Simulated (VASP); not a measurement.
# CuS (Fm-3m) in VASP: further runs

The runs below take CuS through single point, with r2SCAN.

Everything below comes from runs of VASP 6.6.1. Logs are shortened: lines on timing, memory, paths and dates and some standing lists are left out, and cuts for length are marked.

**1. The cell of the first run**

It takes space group Fm-3m (No. 225, cubic). Conventional cell: a = 4.880 Å, b = 4.880 Å, c = 4.880 Å, α = 90.00°, β = 90.00°, γ = 90.00°. Within 3.2 Å of Cu (site symmetry m-3m) lie 6 S at 2.44 Å. S (site symmetry m-3m) has 6 Cu at 2.44 Å within 3.2 Å.

**2. Single point, r2SCAN, collinear spin**

File POSCAR:

```
CuS
1.0
    0.0000000000      2.4399030000      2.4399030000
    2.4399030000      0.0000000000      2.4399030000
    2.4399030000      2.4399030000      0.0000000000
Cu S
1 1
Direct
    0.0000000000      0.0000000000      0.0000000000
    0.5000000000      0.5000000000      0.5000000000
```

File INCAR.step1:

```
SYSTEM = CuS
PREC = Accurate
ENCUT = 520
ISMEAR = 0
SIGMA = 0.1
LREAL = .FALSE.
LASPH = .TRUE.
NELM = 150
ISPIN = 2
MAGMOM = 1 0
LMAXMIX = 4
NBANDS = 20
GGA = PE
ALGO = Normal
EDIFF = 1E-4
LWAVE = .TRUE.
LCHARG = .FALSE.
```

File INCAR.step2:

```
SYSTEM = CuS
PREC = Accurate
ENCUT = 520
EDIFF = 1E-6
ISMEAR = 0
SIGMA = 0.1
LREAL = .FALSE.
LASPH = .TRUE.
NELM = 150
ALGO = Normal
ISIF = 2
LWAVE = .FALSE.
LCHARG = .FALSE.
ISPIN = 2
MAGMOM = 1 0
LORBIT = 11
LMAXMIX = 4
METAGGA = R2SCAN
LMIXTAU = .TRUE.
NBANDS = 20
ISTART = 1
```

File KPOINTS:

```
regular mesh
0
G
  6 6 6
  0 0 0
```

Potentials or basis: VASP PAW PBE potentials, release 64 (Cu, S).

Command:

```console
$ cat potpaw_PBE.64/Cu/POTCAR potpaw_PBE.64/S/POTCAR > POTCAR
$ cp INCAR.step1 INCAR
$ mpirun -np 1 vasp_std > vasp.out
$ cp INCAR.step2 INCAR
$ mpirun -np 1 vasp_std > vasp.out
```

OUTCAR:

```text
SYSTEM = CuS
   PREC = Accurate
   ENCUT = 520
   EDIFF = 1E-6
   ISMEAR = 0
   LREAL = .FALSE.
   LASPH = .TRUE.
   NELM = 150
   ISIF = 2
   ISPIN = 2
   LORBIT = 11
   METAGGA = R2SCAN
   ISTART = 1

 ion  position               nearest neighbor table
   1  0.000  0.000  0.000-   2 2.44   2 2.44   2 2.44   2 2.44   2 2.44   2 2.44
   2  0.500  0.500  0.500-   1 2.44   1 2.44   1 2.44   1 2.44   1 2.44   1 2.44

  LATTYP: Found a face centered cubic cell.
 ALAT       =     4.8798060000

  Lattice vectors:

 A1 = (   0.0000000000,   2.4399030000,   2.4399030000)
 A2 = (   2.4399030000,   0.0000000000,   2.4399030000)
 A3 = (   2.4399030000,   2.4399030000,   0.0000000000)

Analysis of symmetry for initial positions (statically):
=====================================================================
 Subroutine PRICEL returns:
 Original cell was already a primitive cell.

 Routine SETGRP: Setting up the symmetry group for a
 face centered cubic supercell.

 Subroutine GETGRP returns: Found 48 space group operations
 (whereof 48 operations were pure point group operations)
 out of a pool of 48 trial point group operations.

The static configuration has the point symmetry O_h .

Analysis of symmetry for dynamics (positions and initial velocities):
=====================================================================
 Subroutine PRICEL returns:
 Original cell was already a primitive cell.

 Routine SETGRP: Setting up the symmetry group for a
 face centered cubic supercell.

 Subroutine GETGRP returns: Found 48 space group operations
 (whereof 48 operations were pure point group operations)
 out of a pool of 48 trial point group operations.

The dynamic configuration has the point symmetry O_h .

Analysis of structural, dynamic, and magnetic symmetry:
=====================================================================
 Subroutine PRICEL returns:
 Original cell was already a primitive cell.

 Routine SETGRP: Setting up the symmetry group for a
 face centered cubic supercell.

 Subroutine GETGRP returns: Found 48 space group operations
 (whereof 48 operations were pure point group operations)
 out of a pool of 48 trial point group operations.

The overall configuration has the point symmetry O_h .

 Subroutine INISYM returns: Found 48 space group operations
 (whereof 48 operations are pure point group operations),
 and found     1 'primitive' translations

----------------------------------------------------------------------------------------

                                     Primitive cell

  volume of cell :      29.0501

  direct lattice vectors                    reciprocal lattice vectors
     0.000000000  2.439903000  2.439903000    -0.204926179  0.204926179  0.204926179
     2.439903000  0.000000000  2.439903000     0.204926179 -0.204926179  0.204926179
     2.439903000  2.439903000  0.000000000     0.204926179  0.204926179 -0.204926179

  length of vectors
     3.450543913  3.450543913  3.450543913     0.354942555  0.354942555  0.354942555

  position of ions in fractional coordinates (direct lattice)
     0.000000000  0.000000000  0.000000000
     0.500000000  0.500000000  0.500000000

  ion indices of the primitive-cell ions
   primitive index   ion index
                 1           1
                 2           2

----------------------------------------------------------------------------------------

 KPOINTS: regular mesh

Automatic generation of k-mesh.
 Grid dimensions read from file:
 generate k-points for:    6    6    6

 Generating k-lattice:

  Cartesian coordinates                     Fractional coordinates (reciprocal lattice)
    -0.034154363  0.034154363  0.034154363     0.166666667  0.000000000  0.000000000
     0.034154363 -0.034154363  0.034154363     0.000000000  0.166666667  0.000000000
     0.034154363  0.034154363 -0.034154363     0.000000000  0.000000000  0.166666667

  Length of vectors
     0.059157092  0.059157092  0.059157092

  Shift w.r.t. Gamma in fractional coordinates (k-lattice)
     0.000000000  0.000000000  0.000000000

 Subroutine IBZKPT returns following result:
 ===========================================

 Found     16 irreducible k-points:

 Following reciprocal coordinates:
            Coordinates               Weight
  0.000000  0.000000  0.000000      1.000000
  0.166667  0.000000  0.000000      8.000000
  0.333333  0.000000  0.000000      8.000000
  0.500000  0.000000  0.000000      4.000000
  0.166667  0.166667  0.000000      6.000000
  0.333333  0.166667  0.000000     24.000000
[... 8 lines left out ...]
 -0.333333  0.333333  0.166667     24.000000
 -0.333333  0.500000  0.166667     12.000000
   k-points           NKPTS =     16   k-points in BZ     NKDIM =     16   number of bands    NBANDS=     20
   number of dos      NEDOS =    301   number of ions     NIONS =      2
   total plane-waves  NPLWV =  21952
   dimension x,y,z NGX =    28 NGY =   28 NGZ =   28
   dimension x,y,z NGXF=    56 NGYF=   56 NGZF=   56
   ions per type =               1   1
   NGX,Y,Z   is equivalent  to a cutoff of  13.49, 13.49, 13.49 a.u.
   NGXF,Y,Z  is equivalent  to a cutoff of  26.98, 26.98, 26.98 a.u.
 SYSTEM =  CuS
   PREC   = accura    normal or accurate (medium, high low for compatibility)
   ISTART =      1    job   : 0-new  1-cont  2-samecut
   ICHARG =      0    charge: 1-file 2-atom 10-const
   ISPIN  =      2    spin polarized calculation?
   LNONCOLLINEAR =      F non collinear calculations
   LSORBIT =      F    spin-orbit coupling
   LASPH  =      T    aspherical Exc in radial PAW
   ENCUT  =  520.0 eV  38.22 Ry    6.18 a.u.   6.42  6.42  6.42*2*pi/ulx,y,z
   NELM   =    150;   NELMIN=  2; NELMDL=  0     # of ELM steps
   EDIFF  = 0.1E-05   stopping-criterion for ELM
   LREAL  =      F    real-space projection
   EDIFFG = 0.1E-04   stopping-criterion for IOM
   NSW    =      0    number of steps for IOM
   IBRION =     -1    ionic relax: 0-MD 1-quasi-New 2-CG
   NFREE  =      0    steps in history (QN), initial steepest desc. (CG)
   ISIF   =      2    stress and relaxation
   ISYM   =      2    0-nonsym 1-usesym 2-fastsym
   POTIM  = 0.5000    time-step for ionic-motion
   TEBEG  =    0.0;   TEEND  =   0.0 temperature during run
   PSTRESS=    0.0 pullay stress
   NELECT =      17.0000    total number of electrons
   NUPDOWN=      -1.0000    fix difference up-down
   EMIN   =  10.00;   EMAX   =-10.00  energy-range for DOS
   EFERMI =   0.00;   METHOD = LEGACY
   ISMEAR =     0;   SIGMA  =   0.10  broadening in eV -4-tet -1-fermi 0-gaus
   EFERMI_NEDOS =   21; number of points for ismear=-14 and -15
   IALGO  =     38    algorithm
   IMIX   =      4    mixing-type and parameters
     AMIX     =   0.40;   BMIX     =  1.00
     AMIX_MAG =   1.60;   BMIX_MAG =  1.00
  volume/ion in A,a.u.               =      14.53        98.02
  Fermi-wavevector in a.u.,A,eV,Ry     =   1.369331  2.587661 25.511857  1.875069
  Thomas-Fermi vector in A             =   2.495216
   LORBIT       =     11    0 simple, 1 ext, 2 COOP (PROOUT), +10 PAW based schemes
   METAGGA = R2SCAN    functional components
   LHFCALC =     F    Hartree Fock is set to
   AEXX    =    0.0000 exact exchange contribution
   IVDW    =     0    specifies the selected vdW correction
   LEPSILON=     F    determine dielectric tensor
   LRPA    =     F    only Hartree local field effects (RPA)
 spin polarized calculation
 Gauss-broadening in eV      SIGMA  =   0.10
  energy-cutoff  :      520.00
  volume of cell :       29.05
 maximum number of plane-waves:       797
 NGX is ok and might be reduce to    28
   NGX = 13   NGY = 13   NGZ = 13

 number of electron      16.9999985 magnetization       0.0000286

 Free energy of the ion-electron system (eV)
  ---------------------------------------------------
  ext. energy  EPLUGINS =         0.00000000
  ---------------------------------------------------
  free energy    TOTEN  =       -19.15389603 eV

  energy without entropy =      -19.14621613  energy(sigma->0) =      -19.15005608

 E-fermi :   6.5706     XC(G=0): -12.0579

 val. band max:        6.4856510857   @ k =   0.5000   0.1667   0.0000
 cond. band min:       6.6499579094   @ k =   0.3333   0.1667   0.0000
 fundamental gap:      0.1643068237
 Fermi energy:         6.5705853402

 spin component 1

 k-point     1 :       0.0000    0.0000    0.0000
  band No.  band energies     occupation
      1      -8.7253      1.00000
      2       3.6784      1.00000
      3       3.6785      1.00000
      4       3.6785      1.00000
      5       3.7064      1.00000
      6       3.7064      1.00000
[... 12 lines left out ...]
     19      21.5122      0.00000
     20      30.1397      0.00000
[... 323 lines left out ...]
 k-point    16 :      -0.3333    0.5000    0.1667
  band No.  band energies     occupation
      1      -6.3964      1.00000
      2       1.0231      1.00000
      3       2.0953      1.00000
      4       2.1025      1.00000
      5       4.2067      1.00000
      6       4.2336      1.00000
[... 12 lines left out ...]
     19      30.9751      0.00000
     20      31.9751      0.00000
 Fermi energy:         6.5705853402

 spin component 2

 k-point     1 :       0.0000    0.0000    0.0000
  band No.  band energies     occupation
      1      -8.7253      1.00000
      2       3.6784      1.00000
      3       3.6785      1.00000
      4       3.6785      1.00000
      5       3.7064      1.00000
      6       3.7064      1.00000
[... 12 lines left out ...]
     19      21.5122      0.00000
     20      30.1398      0.00000
[... 323 lines left out ...]
 k-point    16 :      -0.3333    0.5000    0.1667
  band No.  band energies     occupation
      1      -6.3964      1.00000
      2       1.0231      1.00000
      3       2.0954      1.00000
      4       2.1025      1.00000
      5       4.2067      1.00000
      6       4.2336      1.00000
[... 12 lines left out ...]
     19      30.9751      0.00000
     20      31.9751      0.00000

------------------------ aborting loop because EDIFF is reached ----------------------------------------

  FORCE on cell =-STRESS in cart. coord.  units (eV):
  Direction    XX          YY          ZZ          XY          YZ          ZX
  --------------------------------------------------------------------------------------
  -------------------------------------------------------------------------------------
  Total       -0.2389863     -0.2389863     -0.2389863     -0.0000000      0.0000000     -0.0000000
  in kB      -13.1806209    -13.1806209    -13.1806209     -0.0000000      0.0000000     -0.0000000
  external PRESSURE =     -13.1806209 kB  Pullay stress =       0.0000000 kB

 VOLUME and BASIS-vectors are now :
 -----------------------------------------------------------------------------
  energy-cutoff  :      520.00
  volume of cell :       29.05
      direct lattice vectors                 reciprocal lattice vectors
     0.000000000  2.439903000  2.439903000    -0.204926179  0.204926179  0.204926179
     2.439903000  0.000000000  2.439903000     0.204926179 -0.204926179  0.204926179
     2.439903000  2.439903000  0.000000000     0.204926179  0.204926179 -0.204926179

 POSITION                                       TOTAL-FORCE (eV/Angst)
 -----------------------------------------------------------------------------------
      0.00000      0.00000      0.00000         0.000000     -0.000000      0.000000
      2.43990      2.43990      2.43990        -0.000000      0.000000     -0.000000
 -----------------------------------------------------------------------------------
    total drift:                               -0.000000      0.000000      0.000000

  FREE ENERGIE OF THE ION-ELECTRON SYSTEM (eV)
  ---------------------------------------------------
  free  energy   TOTEN  =       -19.1538960277 eV

  energy  without entropy=      -19.1462161281  energy(sigma->0) =      -19.15005608

 total charge

# of ion       s       p       d       tot
------------------------------------------
    1        0.362   0.348   9.187   9.897
    2        1.340   2.348   0.000   3.688
--------------------------------------------------
tot          1.701   2.696   9.187  13.584

 magnetization (x)

# of ion       s       p       d       tot
------------------------------------------
    1        0.000   0.000   0.000   0.000
    2        0.000   0.000   0.000   0.000
--------------------------------------------------
tot          0.000   0.000   0.000   0.000
```

It took 38 s on 1 thread of Intel Xeon 6975P-C (Granite Rapids), shared host; peak memory 0.18 GiB.

What came out:

- Free energy: -19.1539 eV
- Pressure: -1.3 GPa
- Net moment: 0.00 μB per cell
- Valence electrons inside the program's atomic spheres: Cu 9.90; S 3.69

Caveat: the k points lie up to 0.37 Å⁻¹ apart; the PAW data sets were made with another functional, which shifts forces and pressure a little. With open d or f shells a metallic result of r2SCAN can be an artefact of self-interaction; +U or a hybrid may open a gap.

**3. Single point, r2SCAN (13.47 Å³/atom)**

This run uses another cell than the first one, of 13.47 Å³/atom.

File POSCAR:

```
CuS
1.0
    0.0000000000      2.3795893896      2.3795893896
    2.3795893896      0.0000000000      2.3795893896
    2.3795893896      2.3795893896      0.0000000000
Cu S
1 1
Direct
    0.0000000000      0.0000000000      0.0000000000
    0.5000000000      0.5000000000      0.5000000000
```

File INCAR.step1:

```
ALGO = Normal ; EDIFF = 1E-4
ENCUT = 520 ; GGA = PE
ISMEAR = 0 ; LASPH = True
LCHARG = False ; LREAL = False
LWAVE = True ; NBANDS = 16
NELM = 80 ; PREC = Accurate
SIGMA = 0.1
```

File INCAR.step2:

```
ALGO = Normal ; EDIFF = 1E-6
ENCUT = 520 ; ISIF = 2
ISMEAR = 0 ; ISTART = 1
LASPH = True ; LCHARG = True
LELF = True ; LMIXTAU = True
LREAL = False ; LVHAR = True
LWAVE = False ; METAGGA = R2SCAN
NBANDS = 16 ; NELM = 80
PREC = Accurate ; SIGMA = 0.1
```

File KPOINTS:

```
k-points
0
Gamma
  14 14 14
```

Potentials or basis: VASP PAW PBE potentials, release 64 (Cu, S).

Command:

```console
$ cat potpaw_PBE.64/Cu/POTCAR potpaw_PBE.64/S/POTCAR > POTCAR
$ cp INCAR.step1 INCAR
$ mpirun -np 1 vasp_std > vasp.out
$ cp INCAR.step2 INCAR
$ mpirun -np 1 vasp_std > vasp.out
```

It took 93 s on 1 thread of Intel Xeon 6975P-C (Granite Rapids), shared host; peak memory 0.19 GiB.

The run converged. Its results:

| Quantity | Value |
| --- | --- |
| Free energy | -19.1477 eV |
| Pressure | 8.3 GPa |
| Band gap on the k mesh | zero (an odd number of electrons rules out a gap without spin polarisation) |

Levels at points of the mesh, in eV from the Fermi level:
```tsv
k point	band 7	band 8	band 9	band 10	band 11	band 12
(0.00, 0.00, 0.00)	-0.99	-0.99	-0.99	5.23	10.20	10.20
(0.50, 0.00, 0.00)	-2.49	1.19	1.19	4.86	6.69	6.69
(0.50, 0.50, 0.00)	-2.73	-2.73	-2.13	1.62	6.38	15.16
```

Caveat: the cell stands under pressure; the PAW data sets were made with another functional, which shifts forces and pressure a little. With open d or f shells a metallic result of r2SCAN can be an artefact of self-interaction; +U or a hybrid may open a gap.

**4. Single point, r2SCAN (13.90 Å³/atom)**

This run uses another cell than the first one, of 13.90 Å³/atom.

File POSCAR:

```
CuS
1.0
    0.0000000000      2.4046395398      2.4046395398
    2.4046395398      0.0000000000      2.4046395398
    2.4046395398      2.4046395398      0.0000000000
Cu S
1 1
Direct
    0.0000000000      0.0000000000      0.0000000000
    0.5000000000      0.5000000000      0.5000000000
```

File INCAR.step1:

```
PREC = Accurate
ENCUT = 520
ISMEAR = 0
SIGMA = 0.1
LREAL = False
LASPH = True
NELM = 60
NBANDS = 16
GGA = PE
ALGO = Normal
EDIFF = 1E-4
LWAVE = True
LCHARG = False
```

File INCAR.step2:

```
PREC = Accurate
ENCUT = 520
EDIFF = 1E-6
ISMEAR = 0
SIGMA = 0.1
LREAL = False
LASPH = True
NELM = 60
ALGO = Normal
ISIF = 2
LWAVE = False
LCHARG = True
METAGGA = R2SCAN
LMIXTAU = True
LELF = True
LVHAR = True
NBANDS = 16
ISTART = 1
```

File KPOINTS:

```
Automatic mesh
0
Gamma
  14 14 14
```

Command:

```console
$ cat potpaw_PBE.64/Cu/POTCAR potpaw_PBE.64/S/POTCAR > POTCAR
$ cp INCAR.step1 INCAR
$ mpirun -np 1 vasp_std > vasp.out
$ cp INCAR.step2 INCAR
$ mpirun -np 1 vasp_std > vasp.out
```

Run time: 92 s. Hardware: 1 thread of Intel Xeon 6975P-C (Granite Rapids), shared host; peak memory 0.19 GiB.

It converged, with:

```
Free energy            : -19.1804 eV
Pressure               : 3.8 GPa
Band gap on the k mesh : zero (an odd number of electrons rules out a gap without spin polarisation)
```

Levels at points of the mesh, in eV from the Fermi level:
```tsv
k point	band 7	band 8	band 9	band 10	band 11	band 12
(0.00, 0.00, 0.00)	-0.96	-0.96	-0.96	4.92	10.19	10.19
(0.50, 0.00, 0.00)	-2.40	1.13	1.13	4.86	6.73	6.73
(0.50, 0.50, 0.00)	-2.63	-2.63	-2.07	1.61	6.43	14.81
```

Caveat: the cell stands under pressure; the PAW data sets were made with another functional, which shifts forces and pressure a little.

**5. Summary**

| spin | cell | k mesh | gap on the mesh (eV) | pressure (GPa) |
| --- | --- | --- | --- | --- |
| collinear | a = 3.451 Å, angles 60.0°, 2 atoms | 6 × 6 × 6 | none | -1.3 |
| off | a = 3.365 Å, angles 60.0°, 2 atoms | 14 × 14 × 14 | none | 8.3 |
| off | a = 3.401 Å, angles 60.0°, 2 atoms | 14 × 14 × 14 | none | 3.8 |

Alike in all rows: task single point; level r2SCAN; potentials or basis VASP PAW PBE potentials, release 64 (Cu, S); cutoff (eV) 520; smearing gaussian 0.1 eV.

Caveats: some runs use coarse meshes; the PAW data sets were made with another functional, which shifts forces and pressure a little; the cell stands under pressure (at least some runs).

Absolute energies hang on the potentials; compare differences alone.
